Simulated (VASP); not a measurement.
# PIr2 (Fm-3m) in VASP: notebook

Runs on PIr2. Level: PBEsol. Tasks: single point.

Program: VASP 6.6.1. These are calculated values, not measurements. Logs are shortened: lines on timing, memory, paths and dates and some standing lists are left out, and cuts for length are marked.

### 1 The cell of the first run

Symmetry: Fm-3m, No. 225, cubic system. The conventional cell has a = 5.535 Å, b = 5.535 Å, c = 5.535 Å, α = 90.00°, β = 90.00°, γ = 90.00°. P (site symmetry m-3m) has 8 Ir at 2.40 Å within 3.2 Å. Ir (site symmetry -43m) has 4 P at 2.40 Å and 6 Ir at 2.77 Å within 3.2 Å.

### 2 Single point, PBEsol

INCAR

```
SYSTEM = PIr2
PREC = Accurate
ENCUT = 560
EDIFF = 1E-6
ISMEAR = 0
SIGMA = 0.1
LREAL = .False.
LASPH = .True.
NELM = 120
ALGO = Normal
ISIF = 2
LWAVE = .False.
LCHARG = .True.
GGA = PS
LELF = .True.
LVHAR = .True.
NBANDS = 26
GGA_COMPAT = .False.
```

KPOINTS

```
Automatic mesh
0
Gamma
  7 7 7
  0 0 0
```

POSCAR

```
PIr2
1.0
    0.0000000000      2.7675000000      2.7675000000
    2.7675000000      0.0000000000      2.7675000000
    2.7675000000      2.7675000000      0.0000000000
P Ir
1 2
Direct
    0.0000000000      0.0000000000      0.0000000000
    0.2500000000      0.2500000000      0.2500000000
    0.7500000000      0.7500000000      0.7500000000
```

Potentials or basis: VASP PAW PBE potentials, release 64 (P, Ir_sv_GW).

The run is started by

```
$ cat potpaw_PBE.64/P/POTCAR potpaw_PBE.64/Ir_sv_GW/POTCAR > POTCAR
$ mpirun -np 1 vasp_std > vasp.out
```

OUTCAR:

```text
SYSTEM = PIr2
   PREC = Accurate
   ENCUT = 560
   EDIFF = 1E-6
   ISMEAR = 0
   LREAL = .False.
   LASPH = .True.
   NELM = 120
   ISIF = 2
   GGA = PS

 ion  position               nearest neighbor table
   1  0.000  0.000  0.000-   3 2.40   3 2.40   3 2.40   2 2.40   3 2.40   2 2.40   2 2.40   2 2.40

   2  0.250  0.250  0.250-   1 2.40   1 2.40   1 2.40   1 2.40   3 2.77   3 2.77   3 2.77   3 2.77
                             3 2.77   3 2.77
   3  0.750  0.750  0.750-   1 2.40   1 2.40   1 2.40   1 2.40   2 2.77   2 2.77   2 2.77   2 2.77
                             2 2.77   2 2.77

  LATTYP: Found a face centered cubic cell.
 ALAT       =     5.5350000000

  Lattice vectors:

 A1 = (   0.0000000000,   2.7675000000,   2.7675000000)
 A2 = (   2.7675000000,   0.0000000000,   2.7675000000)
 A3 = (   2.7675000000,   2.7675000000,   0.0000000000)

Analysis of symmetry for initial positions (statically):
=====================================================================
 Subroutine PRICEL returns:
 Original cell was already a primitive cell.

 Routine SETGRP: Setting up the symmetry group for a
 face centered cubic supercell.

 Subroutine GETGRP returns: Found 48 space group operations
 (whereof 48 operations were pure point group operations)
 out of a pool of 48 trial point group operations.

The static configuration has the point symmetry O_h .

Analysis of symmetry for dynamics (positions and initial velocities):
=====================================================================
 Subroutine PRICEL returns:
 Original cell was already a primitive cell.

 Routine SETGRP: Setting up the symmetry group for a
 face centered cubic supercell.

 Subroutine GETGRP returns: Found 48 space group operations
 (whereof 48 operations were pure point group operations)
 out of a pool of 48 trial point group operations.

The dynamic configuration has the point symmetry O_h .

 Subroutine INISYM returns: Found 48 space group operations
 (whereof 48 operations are pure point group operations),
 and found     1 'primitive' translations

----------------------------------------------------------------------------------------

                                     Primitive cell

  volume of cell :      42.3929

  direct lattice vectors                    reciprocal lattice vectors
     0.000000000  2.767500000  2.767500000    -0.180668473  0.180668473  0.180668473
     2.767500000  0.000000000  2.767500000     0.180668473 -0.180668473  0.180668473
     2.767500000  2.767500000  0.000000000     0.180668473  0.180668473 -0.180668473

  length of vectors
     3.913836034  3.913836034  3.913836034     0.312926975  0.312926975  0.312926975

  position of ions in fractional coordinates (direct lattice)
     0.000000000  0.000000000  0.000000000
     0.250000000  0.250000000  0.250000000
     0.750000000  0.750000000  0.750000000

  ion indices of the primitive-cell ions
   primitive index   ion index
                 1           1
                 2           2
                 3           3

----------------------------------------------------------------------------------------

 KPOINTS: Automatic mesh

Automatic generation of k-mesh.
 Grid dimensions read from file:
 generate k-points for:    7    7    7

 Generating k-lattice:

  Cartesian coordinates                     Fractional coordinates (reciprocal lattice)
    -0.025809782  0.025809782  0.025809782     0.142857143  0.000000000  0.000000000
     0.025809782 -0.025809782  0.025809782     0.000000000  0.142857143  0.000000000
     0.025809782  0.025809782 -0.025809782     0.000000000  0.000000000  0.142857143

  Length of vectors
     0.044703854  0.044703854  0.044703854

  Shift w.r.t. Gamma in fractional coordinates (k-lattice)
     0.000000000  0.000000000  0.000000000

 Subroutine IBZKPT returns following result:
 ===========================================

 Found     20 irreducible k-points:

 Following reciprocal coordinates:
            Coordinates               Weight
  0.000000  0.000000  0.000000      1.000000
  0.142857  0.000000  0.000000      8.000000
  0.285714  0.000000  0.000000      8.000000
  0.428571  0.000000  0.000000      8.000000
  0.142857  0.142857  0.000000      6.000000
  0.285714  0.142857  0.000000     24.000000
[... 12 lines left out ...]
 -0.428571  0.428571  0.142857     24.000000
 -0.285714  0.428571  0.142857     24.000000
   k-points           NKPTS =     20   k-points in BZ     NKDIM =     20   number of bands    NBANDS=     26
   number of dos      NEDOS =    301   number of ions     NIONS =      3
   total plane-waves  NPLWV =  27000
   dimension x,y,z NGX =    30 NGY =   30 NGZ =   30
   dimension x,y,z NGXF=    60 NGYF=   60 NGZF=   60
   ions per type =               1   2
   NGX,Y,Z   is equivalent  to a cutoff of  12.74, 12.74, 12.74 a.u.
   NGXF,Y,Z  is equivalent  to a cutoff of  25.49, 25.49, 25.49 a.u.
 SYSTEM =  PIr2
   PREC   = accura    normal or accurate (medium, high low for compatibility)
   ISTART =      0    job   : 0-new  1-cont  2-samecut
   ICHARG =      2    charge: 1-file 2-atom 10-const
   ISPIN  =      1    spin polarized calculation?
   LNONCOLLINEAR =      F non collinear calculations
   LSORBIT =      F    spin-orbit coupling
   LASPH  =      T    aspherical Exc in radial PAW
   ENCUT  =  560.0 eV  41.16 Ry    6.42 a.u.   7.55  7.55  7.55*2*pi/ulx,y,z
   NELM   =    120;   NELMIN=  2; NELMDL= -5     # of ELM steps
   EDIFF  = 0.1E-05   stopping-criterion for ELM
   LREAL  =      F    real-space projection
[... 7 lines left out ...]
   TEBEG  =    0.0;   TEEND  =   0.0 temperature during run
   PSTRESS=    0.0 pullay stress
   NELECT =      39.0000    total number of electrons
   NUPDOWN=      -1.0000    fix difference up-down
   EMIN   =  10.00;   EMAX   =-10.00  energy-range for DOS
   EFERMI =   0.00;   METHOD = LEGACY
   ISMEAR =     0;   SIGMA  =   0.10  broadening in eV -4-tet -1-fermi 0-gaus
   EFERMI_NEDOS =   21; number of points for ismear=-14 and -15
   IALGO  =     38    algorithm
   IMIX   =      4    mixing-type and parameters
     AMIX     =   0.40;   BMIX     =  1.00
     AMIX_MAG =   1.60;   BMIX_MAG =  1.00
  volume/ion in A,a.u.               =      14.13        95.36
  Fermi-wavevector in a.u.,A,eV,Ry     =   1.592204  3.008829 34.492319  2.535114
  Thomas-Fermi vector in A             =   2.690626
   LORBIT       =      0    0 simple, 1 ext, 2 COOP (PROOUT), +10 PAW based schemes
   GGA     = PS    functional components
   LHFCALC =     F    Hartree Fock is set to
   AEXX    =    0.0000 exact exchange contribution
   IVDW    =     0    specifies the selected vdW correction
   LEPSILON=     F    determine dielectric tensor
   LRPA    =     F    only Hartree local field effects (RPA)
 non-spin polarized calculation
 Gauss-broadening in eV      SIGMA  =   0.10
  energy-cutoff  :      560.00
  volume of cell :       42.39
 maximum number of plane-waves:      1299
 NGX is ok and might be reduce to    30
   NGX = 15   NGY = 15   NGZ = 15

 number of electron      38.9999999 magnetization

 Free energy of the ion-electron system (eV)
  ---------------------------------------------------
  ext. energy  EPLUGINS =         0.00000000
  ---------------------------------------------------
  free energy    TOTEN  =       -27.87914184 eV

  energy without entropy =      -27.87317740  energy(sigma->0) =      -27.87615962

 E-fermi :  11.3548     XC(G=0): -13.4928

 val. band max:       11.3357096415   @ k =   0.1429   0.1429   0.0000
 cond. band min:      11.3982802928   @ k =   0.4286   0.4286   0.0000
 fundamental gap:      0.0625706513
 Fermi energy:        11.3547852343

 k-point     1 :       0.0000    0.0000    0.0000
  band No.  band energies     occupation
      1     -80.8505      2.00000
      2     -80.7991      2.00000
      3     -37.8193      2.00000
      4     -37.8193      2.00000
      5     -37.8193      2.00000
      6     -37.5368      2.00000
[... 18 lines left out ...]
     25      16.4739      0.00000
     26      16.4739      0.00000

 k-point     2 :       0.1429    0.0000    0.0000
  band No.  band energies     occupation
      1     -80.8485      2.00000
      2     -80.8022      2.00000
      3     -37.8084      2.00000
      4     -37.8065      2.00000
      5     -37.8065      2.00000
      6     -37.5545      2.00000
[... 18 lines left out ...]
     25      17.6277      0.00000
     26      17.6277      0.00000

 k-point     3 :       0.2857    0.0000    0.0000
  band No.  band energies     occupation
      1     -80.8419      2.00000
      2     -80.8089      2.00000
      3     -37.7742      2.00000
      4     -37.7687      2.00000
      5     -37.7687      2.00000
      6     -37.6003      2.00000
[... 18 lines left out ...]
     25      19.0432      0.00000
     26      19.0432      0.00000

 k-point     4 :       0.4286    0.0000    0.0000
  band No.  band energies     occupation
      1     -80.8309      2.00000
      2     -80.8191      2.00000
      3     -37.7227      2.00000
      4     -37.7133      2.00000
      5     -37.7133      2.00000
      6     -37.6601      2.00000
[... 18 lines left out ...]
     25      19.5875      0.00000
     26      19.5875      0.00000
[... 380 lines left out ...]
      1     -80.8295      2.00000
      2     -80.8207      2.00000
      3     -37.8531      2.00000
      4     -37.8187      2.00000
      5     -37.7192      2.00000
      6     -37.6507      2.00000
[... 18 lines left out ...]
     25      19.6818      0.00000
     26      20.9055      0.00000

 k-point    19 :      -0.4286    0.4286    0.1429
  band No.  band energies     occupation
      1     -80.8312      2.00000
      2     -80.8187      2.00000
      3     -37.8797      2.00000
      4     -37.8664      2.00000
      5     -37.7927      2.00000
      6     -37.5753      2.00000
[... 18 lines left out ...]
     25      20.0064      0.00000
     26      20.5598      0.00000

 k-point    20 :      -0.2857    0.4286    0.1429
  band No.  band energies     occupation
      1     -80.8259      2.00000
      2     -80.8239      2.00000
      3     -37.8861      2.00000
      4     -37.8600      2.00000
      5     -37.7261      2.00000
      6     -37.6435      2.00000
[... 18 lines left out ...]
     25      19.8294      0.00000
     26      20.1902      0.00000

------------------------ aborting loop because EDIFF is reached ----------------------------------------

  FORCE on cell =-STRESS in cart. coord.  units (eV):
  Direction    XX          YY          ZZ          XY          YZ          ZX
  --------------------------------------------------------------------------------------
  -------------------------------------------------------------------------------------
  Total       -0.4517274     -0.4517274     -0.4517274     -0.0000000     -0.0000000     -0.0000000
  in kB      -17.0723830    -17.0723830    -17.0723830     -0.0000000     -0.0000000     -0.0000000
  external PRESSURE =     -17.0723830 kB  Pullay stress =       0.0000000 kB

 VOLUME and BASIS-vectors are now :
 -----------------------------------------------------------------------------
  energy-cutoff  :      560.00
  volume of cell :       42.39
      direct lattice vectors                 reciprocal lattice vectors
     0.000000000  2.767500000  2.767500000    -0.180668473  0.180668473  0.180668473
     2.767500000  0.000000000  2.767500000     0.180668473 -0.180668473  0.180668473
     2.767500000  2.767500000  0.000000000     0.180668473  0.180668473 -0.180668473

 POSITION                                       TOTAL-FORCE (eV/Angst)
 -----------------------------------------------------------------------------------
      0.00000      0.00000      0.00000        -0.000000      0.000000     -0.000000
      1.38375      1.38375      1.38375        -0.000000     -0.000000     -0.000000
      4.15125      4.15125      4.15125         0.000000      0.000000      0.000000
 -----------------------------------------------------------------------------------
    total drift:                               -0.000000      0.000000      0.000000

  FREE ENERGIE OF THE ION-ELECTRON SYSTEM (eV)
  ---------------------------------------------------
  free  energy   TOTEN  =       -27.8791418377 eV

  energy  without entropy=      -27.8731773992  energy(sigma->0) =      -27.87615962
```

It took 16 s on 1 thread of AMD EPYC 9R45 (Zen 5), shared host; peak memory 0.15 GiB.

Results:

```
Free energy            : -27.8791 eV
Pressure               : -1.7 GPa
Band gap on the k mesh : zero (an odd number of electrons rules out a gap without spin polarisation)
```

Caveat: the PAW data sets were made with another functional, which shifts forces and pressure a little; spin-orbit coupling is left out, which moves the levels of the heavy elements.

### 3 Single point, PBEsol

INCAR

```
PREC = Accurate
ENCUT = 560
EDIFF = 1E-6
ISMEAR = 0
SIGMA = 0.1
LREAL = F
LASPH = T
NELM = 120
ALGO = Normal
ISIF = 2
LWAVE = F
LCHARG = T
GGA = PS
LELF = T
LVHAR = T
NBANDS = 26
GGA_COMPAT = F
```

KPOINTS

```
regular mesh
0
Gamma
  7 7 7
```

POSCAR is that of step 2.

Potentials or basis: VASP PAW PBE potentials, release 64 (P, Ir_sv_GW).

The run is started by

```
$ cat potpaw_PBE.64/P/POTCAR potpaw_PBE.64/Ir_sv_GW/POTCAR > POTCAR
$ mpirun -np 1 vasp_std > vasp.out
```

It took 53 s on 1 thread of AMD EPYC 7R43 (Zen 3), shared host; peak memory 0.14 GiB.

It converged, with:

- Free energy: -27.8791 eV
- Pressure: -1.7 GPa
- Band gap on the k mesh: zero (an odd number of electrons rules out a gap without spin polarisation)

Levels at points of the mesh, in eV from the Fermi level:
```tsv
k point	band 16	band 17	band 18	band 19	band 20	band 21	band 22	band 23	band 24	band 25
(0.00, 0.00, 0.00)	-0.42	-0.42	0.53	1.75	1.75	4.56	4.56	4.56	5.12	5.12
```

Caveat: the PAW data sets were made with another functional, which shifts forces and pressure a little; spin-orbit coupling is left out, which moves the levels of the heavy elements.

The gap in the log of VASP goes by the Fermi energy; the results here count the filled bands.